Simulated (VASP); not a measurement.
# MgNiH (P4/mmm) in VASP: further runs, part 2 of 2

VASP 6.6.1. The steps go on from the part before.

## (3) Single point, PBEsol (biaxial strain in the a-b plane: +2.0 %)

Contents of INCAR:

```
PREC = Accurate
ENCUT = 520
EDIFF = 1E-7
ISMEAR = 0
SIGMA = 0.1
LREAL = False
LASPH = True
NELM = 80
ALGO = Normal
ISIF = 2
LWAVE = False
LCHARG = False
GGA = PS
NBANDS = 14
```

Contents of KPOINTS:

```
regular mesh
0
Gamma
  14 14 14
```

Contents of POSCAR:

```
MgNiH
1.0
    3.1280617909      0.0000000000      0.0000000000
    0.0000000000      3.1280617909      0.0000000000
    0.0000000000      0.0000000000      3.1754792020
Mg Ni H
1 1 1
Direct
    0.0000000000      0.0000000000      0.0000000000
    0.5000000000      0.5000000000      0.5000000000
    0.5000000000      0.5000000000      0.0000000000
```

Potentials or basis: VASP PAW PBE potentials, release 64 (Mg, Ni, H).

The run is started by

```
cat potpaw_PBE.64/Mg/POTCAR potpaw_PBE.64/Ni/POTCAR potpaw_PBE.64/H/POTCAR > POTCAR
mpirun -np 1 vasp_std > vasp.out
```

OUTCAR:

```text
PREC = Accurate
   ENCUT = 520
   EDIFF = 1E-7
   ISMEAR = 0
   LREAL = False
   LASPH = True
   NELM = 80
   ISIF = 2
   GGA = PS

 ion  position               nearest neighbor table
   1  0.000  0.000  0.000-   3 2.21   3 2.21   3 2.21   3 2.21   2 2.72   2 2.72   2 2.72   2 2.72
                             2 2.72   2 2.72   2 2.72   2 2.72
   2  0.500  0.500  0.500-   3 1.59   3 1.59   1 2.72   1 2.72   1 2.72   1 2.72   1 2.72   1 2.72
                             1 2.72   1 2.72
   3  0.500  0.500  0.000-   2 1.59   2 1.59   1 2.21   1 2.21   1 2.21   1 2.21

  LATTYP: Found a simple tetragonal cell.
 ALAT       =     3.1280617909
 C/A-ratio  =     1.0151587194

  Lattice vectors:

 A1 = (   3.1280617909,   0.0000000000,   0.0000000000)
 A2 = (   0.0000000000,   3.1280617909,   0.0000000000)
 A3 = (   0.0000000000,   0.0000000000,   3.1754792020)

Analysis of symmetry for initial positions (statically):
=====================================================================
 Subroutine PRICEL returns:
 Original cell was already a primitive cell.

 Routine SETGRP: Setting up the symmetry group for a
 simple tetragonal supercell.

 Subroutine GETGRP returns: Found 16 space group operations
 (whereof 16 operations were pure point group operations)
 out of a pool of 16 trial point group operations.

The static configuration has the point symmetry D_4h.

Analysis of symmetry for dynamics (positions and initial velocities):
=====================================================================
 Subroutine PRICEL returns:
 Original cell was already a primitive cell.

 Routine SETGRP: Setting up the symmetry group for a
 simple tetragonal supercell.

 Subroutine GETGRP returns: Found 16 space group operations
 (whereof 16 operations were pure point group operations)
 out of a pool of 16 trial point group operations.

The dynamic configuration has the point symmetry D_4h.

 Subroutine INISYM returns: Found 16 space group operations
 (whereof 16 operations are pure point group operations),
 and found     1 'primitive' translations

----------------------------------------------------------------------------------------

                                     Primitive cell

  volume of cell :      31.0713

  direct lattice vectors                    reciprocal lattice vectors
     3.128061791  0.000000000  0.000000000     0.319686779  0.000000000  0.000000000
     0.000000000  3.128061791  0.000000000     0.000000000  0.319686779  0.000000000
     0.000000000  0.000000000  3.175479202     0.000000000  0.000000000  0.314913100

  length of vectors
     3.128061791  3.128061791  3.175479202     0.319686779  0.319686779  0.314913100

  position of ions in fractional coordinates (direct lattice)
     0.000000000  0.000000000  0.000000000
     0.500000000  0.500000000  0.500000000
     0.500000000  0.500000000  0.000000000

  ion indices of the primitive-cell ions
   primitive index   ion index
                 1           1
                 2           2
                 3           3

----------------------------------------------------------------------------------------

 KPOINTS: regular mesh

Automatic generation of k-mesh.
 Grid dimensions read from file:
 generate k-points for:   14   14   14

 Generating k-lattice:

  Cartesian coordinates                     Fractional coordinates (reciprocal lattice)
     0.022834770  0.000000000  0.000000000     0.071428571  0.000000000  0.000000000
[... 47 lines left out ...]
   NGX,Y,Z   is equivalent  to a cutoff of  12.76, 12.76, 12.56 a.u.
   NGXF,Y,Z  is equivalent  to a cutoff of  25.51, 25.51, 25.13 a.u.
 SYSTEM =  unknown system
   PREC   = accura    normal or accurate (medium, high low for compatibility)
   ISTART =      0    job   : 0-new  1-cont  2-samecut
   ICHARG =      2    charge: 1-file 2-atom 10-const
   ISPIN  =      1    spin polarized calculation?
   LNONCOLLINEAR =      F non collinear calculations
   LSORBIT =      F    spin-orbit coupling
   LASPH  =      T    aspherical Exc in radial PAW
   ENCUT  =  520.0 eV  38.22 Ry    6.18 a.u.   5.82  5.82  5.90*2*pi/ulx,y,z
   NELM   =     80;   NELMIN=  2; NELMDL= -5     # of ELM steps
   EDIFF  = 0.1E-06   stopping-criterion for ELM
   LREAL  =      F    real-space projection
   EDIFFG = 0.1E-05   stopping-criterion for IOM
   NSW    =      0    number of steps for IOM
   IBRION =     -1    ionic relax: 0-MD 1-quasi-New 2-CG
   NFREE  =      0    steps in history (QN), initial steepest desc. (CG)
   ISIF   =      2    stress and relaxation
   ISYM   =      2    0-nonsym 1-usesym 2-fastsym
   POTIM  = 0.5000    time-step for ionic-motion
   TEBEG  =    0.0;   TEEND  =   0.0 temperature during run
   PSTRESS=    0.0 pullay stress
   NELECT =      13.0000    total number of electrons
   NUPDOWN=      -1.0000    fix difference up-down
   EMIN   =  10.00;   EMAX   =-10.00  energy-range for DOS
   EFERMI =   0.00;   METHOD = LEGACY
   ISMEAR =     0;   SIGMA  =   0.10  broadening in eV -4-tet -1-fermi 0-gaus
   EFERMI_NEDOS =   21; number of points for ismear=-14 and -15
   IALGO  =     38    algorithm
   IMIX   =      4    mixing-type and parameters
     AMIX     =   0.40;   BMIX     =  1.00
     AMIX_MAG =   1.60;   BMIX_MAG =  1.00
  volume/ion in A,a.u.               =      10.36        69.89
  Fermi-wavevector in a.u.,A,eV,Ry     =   1.224436  2.313848 20.398436  1.499243
  Thomas-Fermi vector in A             =   2.359510
   LORBIT       =      0    0 simple, 1 ext, 2 COOP (PROOUT), +10 PAW based schemes
   GGA     = PS    functional components
   LHFCALC =     F    Hartree Fock is set to
   AEXX    =    0.0000 exact exchange contribution
   IVDW    =     0    specifies the selected vdW correction
   LEPSILON=     F    determine dielectric tensor
   LRPA    =     F    only Hartree local field effects (RPA)
 non-spin polarized calculation
 Gauss-broadening in eV      SIGMA  =   0.10
  energy-cutoff  :      520.00
  volume of cell :       31.07
 maximum number of plane-waves:       860
 NGX is ok and might be reduce to    24
   NGX = 11   NGY = 11   NGZ = 11

 number of electron      13.0000000 magnetization

 Free energy of the ion-electron system (eV)
  ---------------------------------------------------
  ext. energy  EPLUGINS =         0.00000000
  ---------------------------------------------------
  free energy    TOTEN  =       -11.79388694 eV

  energy without entropy =      -11.78963387  energy(sigma->0) =      -11.79176040

 E-fermi :   5.5027     XC(G=0): -10.9715

 val. band max:        5.4901559857   @ k =   0.3571   0.0714   0.2857
 cond. band min:       5.5150023635   @ k =   0.3571   0.0000   0.1429
 fundamental gap:      0.0248463778
 Fermi energy:         5.5026732908

 k-point     1 :       0.0000    0.0000    0.0000
  band No.  band energies     occupation
      1      -4.6459      2.00000
      2       1.4821      2.00000
      3       3.3258      2.00000
      4       4.0809      2.00000
      5       4.0809      2.00000
      6       4.4511      2.00000
      7      10.9595      0.00000
      8      11.0551      0.00000
      9      11.4669      0.00000
     10      11.4669      0.00000
     11      13.5758      0.00000
     12      16.7887      0.00000
     13      22.4650      0.00000
     14      25.2070      0.00000
[... 377 lines left out ...]
      1      -2.9378      2.00000
      2       1.8525      2.00000
      3       3.3875      2.00000
      4       3.7649      2.00000
      5       3.9599      2.00000
      6       3.9700      2.00000
      7       5.7148      0.00270
      8       8.6760      0.00000
      9      13.0796      0.00000
     10      13.7774      0.00000
     11      15.4394      0.00000
     12      18.7811      0.00000
     13      19.0903      0.00000
     14      20.9045      0.00000

 [... further k-points ...]

------------------------ aborting loop because EDIFF is reached ----------------------------------------

  FORCE on cell =-STRESS in cart. coord.  units (eV):
  Direction    XX          YY          ZZ          XY          YZ          ZX
  --------------------------------------------------------------------------------------
  -------------------------------------------------------------------------------------
  Total       -0.5198535     -0.5198535      0.0850255      0.0000000     -0.0000000      0.0000000
  in kB      -26.8059757    -26.8059757      4.3842938      0.0000000     -0.0000000      0.0000000
  external PRESSURE =     -16.4092192 kB  Pullay stress =       0.0000000 kB

 VOLUME and BASIS-vectors are now :
 -----------------------------------------------------------------------------
  energy-cutoff  :      520.00
  volume of cell :       31.07
      direct lattice vectors                 reciprocal lattice vectors
     3.128061791  0.000000000  0.000000000     0.319686779  0.000000000  0.000000000
     0.000000000  3.128061791  0.000000000     0.000000000  0.319686779  0.000000000
     0.000000000  0.000000000  3.175479202     0.000000000  0.000000000  0.314913100

 POSITION                                       TOTAL-FORCE (eV/Angst)
 -----------------------------------------------------------------------------------
      0.00000      0.00000      0.00000         0.000000      0.000000      0.000000
      1.56403      1.56403      1.58774         0.000000      0.000000      0.000000
      1.56403      1.56403      0.00000         0.000000      0.000000      0.000000
 -----------------------------------------------------------------------------------
    total drift:                                0.000000     -0.000000     -0.000000

  FREE ENERGIE OF THE ION-ELECTRON SYSTEM (eV)
  ---------------------------------------------------
  free  energy   TOTEN  =       -11.7938869371 eV

  energy  without entropy=      -11.7896338687  energy(sigma->0) =      -11.79176040
```

stdout:

```text
POSCAR found type information on POSCAR MgNiH
 POSCAR found :  3 types and       3 ions
 scaLAPACK will be used
 -----------------------------------------------------------------------------
|                                                                             |
|                                                                             |
|     You enforced a specific xc type in the INCAR file but a different       |
|     I HOPE YOU KNOW WHAT YOU ARE DOING!                                     |
|                                                                             |
 -----------------------------------------------------------------------------

 LDA part: xc-table for (Slater+PW92), standard interpolation
 POSCAR, INCAR and KPOINTS ok, starting setup
 FFT: planning ... GRIDC
 FFT: planning ... GRID_SOFT
 FFT: planning ... GRID
 WAVECAR not read
 entering main loop
```

It took 41 s on 1 thread of Intel Xeon Platinum 8375C at 2.90GHz (Ice Lake), shared host; peak memory 0.26 GiB.

What came out:

| Quantity | Value |
| --- | --- |
| Free energy | -11.7939 eV |
| Pressure | -1.6 GPa |
| Band gap on the k mesh | zero (an odd number of electrons rules out a gap without spin polarisation) |

Stress tensor (GPa, compression positive):
```
-2.68  0.00  0.00
 0.00 -2.68  0.00
 0.00  0.00  0.44
```

Caveat: the cell differs from its parent crystal (biaxial strain in the a-b plane: +2.0 %); the PAW data sets were made with another functional, which shifts forces and pressure a little.

## (4) Single point, PBEsol (biaxial strain in the a-b plane: +3.0 %)

Contents of INCAR:

```
SYSTEM = MgNiH
PREC     = Accurate       ! precision mode
ENCUT    = 520            ! plane-wave cutoff, eV
EDIFF    = 1E-6           ! SCF threshold, eV
ISMEAR   = 0              ! smearing method
SIGMA    = 0.1            ! smearing width, eV
LREAL    = .False.        ! projectors in reciprocal space
LASPH    = .True.         ! aspherical terms in the spheres
NELM     = 80             ! most SCF steps
ALGO     = Normal         ! electronic algorithm
ISIF     = 2              ! what is computed and relaxed
LWAVE    = .False.        ! write WAVECAR
LCHARG   = .True.         ! write CHGCAR
GGA      = PS             ! functional
LELF     = .True.         ! ELF
LVHAR    = .True.       
NBANDS   = 14             ! bands
```

Contents of KPOINTS:

```
Automatic mesh
0
Gamma
  14 14 14
  0 0 0
```

Contents of POSCAR:

```
MgNiH
1.0
    3.1587290633      0.0000000000      0.0000000000
    0.0000000000      3.1587290633      0.0000000000
    0.0000000000      0.0000000000      3.1561949153
Mg Ni H
1 1 1
Direct
    0.0000000000      0.0000000000      0.0000000000
    0.5000000000      0.5000000000      0.5000000000
    0.5000000000      0.5000000000      0.0000000000
```

The run is started by

```
cat potpaw_PBE.64/Mg/POTCAR potpaw_PBE.64/Ni/POTCAR potpaw_PBE.64/H/POTCAR > POTCAR
mpirun -np 1 vasp_std > vasp.out
```

Wall time 40 s (1 thread of Intel Xeon Platinum 8375C at 2.90GHz (Ice Lake), shared host); peak memory 0.26 GiB.

Results (log left out):

| Quantity | Value |
| --- | --- |
| Free energy | -11.7806 eV |
| Pressure | -2.3 GPa |
| Band gap on the k mesh | zero (an odd number of electrons rules out a gap without spin polarisation) |

Stress tensor (GPa, compression positive):
```
-4.00  0.00  0.00
 0.00 -4.00  0.00
 0.00  0.00  1.04
```

Levels at points of the mesh, in eV from the Fermi level:
```csv
k point,band 4,band 5,band 6,band 7,band 8,band 9,band 10,band 11
"(0.00, 0.00, 0.00)",-1.40,-1.40,-1.05,5.48,5.77,5.77,5.83,7.96
"(0.50, 0.00, 0.00)",-1.78,-1.43,-1.35,-0.55,8.24,8.29,8.47,8.63
"(0.50, 0.50, 0.00)",-1.71,-1.15,-1.15,-0.74,0.15,3.51,12.20,13.78
"(0.00, 0.00, 0.50)",-1.90,-1.86,-1.38,-1.00,6.77,8.72,9.36,9.36
"(0.50, 0.00, 0.50)",-1.83,-1.40,-1.36,-0.65,0.74,3.10,9.01,12.76
"(0.50, 0.50, 0.50)",-2.34,-1.50,-0.72,2.56,2.56,4.69,4.73,4.73
```

Caveat: the cell differs from its parent crystal (biaxial strain in the a-b plane: +3.0 %); the stress differs along the axes, from -4 to 1 GPa; the PAW data sets were made with another functional, which shifts forces and pressure a little.

## (5) Single point, PBEsol (biaxial strain in the a-b plane: +3.0 %, then relaxed in part)

Contents of INCAR:

```
SYSTEM = MgNiH
PREC = Accurate ; ENCUT = 520
EDIFF = 1E-6 ; ISMEAR = 0
SIGMA = 0.1 ; LREAL = .FALSE.
LASPH = .TRUE. ; NELM = 100
ALGO = Normal ; ISIF = 2
LWAVE = .FALSE. ; LCHARG = .FALSE.
GGA = PS ; NBANDS = 14
```

Contents of KPOINTS:

```
Automatic mesh
0
G
  14 14 14
  0 0 0
```

Edit POSCAR of step 4 so:

```diff
@@ -4,3 +4,3 @@
     0.0000000000      3.1587290633      0.0000000000
-    0.0000000000      0.0000000000      3.1561949153
+    0.0000000000      0.0000000000      3.1660908642
 Mg Ni H
```

The run is started by

```
cat potpaw_PBE.64/Mg/POTCAR potpaw_PBE.64/Ni/POTCAR potpaw_PBE.64/H/POTCAR > POTCAR
mpirun -np 1 vasp_std > vasp.out
```

It took 39 s on 1 thread of Intel Xeon Platinum 8375C at 2.90GHz (Ice Lake), shared host; peak memory 0.26 GiB.

It converged, with:

* Free energy: -11.7810 eV
* Pressure: -2.7 GPa
* Band gap on the k mesh: zero (an odd number of electrons rules out a gap without spin polarisation)

Stress tensor (GPa, compression positive):
```
-4.16  0.00  0.00
 0.00 -4.16  0.00
 0.00  0.00  0.12
```

Levels at points of the mesh, in eV from the Fermi level:
```
           k point  band 4  band 5  band 6  band 7  band 8  band 9  band 10  band 11
(0.00, 0.00, 0.00)   -1.39   -1.39   -1.04    5.45    5.75    5.78     5.78     7.97
(0.50, 0.00, 0.00)   -1.78   -1.43   -1.35   -0.55    8.26    8.26     8.39     8.61
(0.50, 0.50, 0.00)   -1.71   -1.14   -1.14   -0.74    0.15    3.52    12.12    13.71
(0.00, 0.00, 0.50)   -1.88   -1.85   -1.38   -0.99    6.75    8.71     9.36     9.36
(0.50, 0.00, 0.50)   -1.81   -1.40   -1.35   -0.65    0.74    3.07     9.00    12.74
(0.50, 0.50, 0.50)   -2.33   -1.49   -0.71    2.56    2.56    4.68     4.71     4.71
```

Caveat: the cell differs from its parent crystal (biaxial strain in the a-b plane: +3.0 %, then relaxed in part); the PAW data sets were made with another functional, which shifts forces and pressure a little.

## (6) The runs side by side

| cell | gap on the mesh (eV) | pressure (GPa) |
| --- | --- | --- |
| a = 3.128, b = 3.128, c = 3.179 Å, 3 atoms | none | -1.8 |
| a = 3.128, b = 3.128, c = 3.175 Å, 3 atoms | none | -1.6 |
| a = 3.159, b = 3.159, c = 3.156 Å, 3 atoms | none | -2.3 |
| a = 3.159, b = 3.159, c = 3.166 Å, 3 atoms | none | -2.7 |

Alike in all rows: task single point; level PBEsol; potentials or basis VASP PAW PBE potentials, release 64 (Mg, Ni, H); no spin polarisation; k mesh 14 × 14 × 14; cutoff (eV) 520; smearing gaussian 0.1 eV.

Caveats: the PAW data sets were made with another functional, which shifts forces and pressure a little; the stress differs along the axes, from -4 to 1 GPa (at least some runs).

Absolute energies hang on the potentials; compare differences alone.

The gap in the log of VASP goes by the Fermi energy; the results here count the filled bands.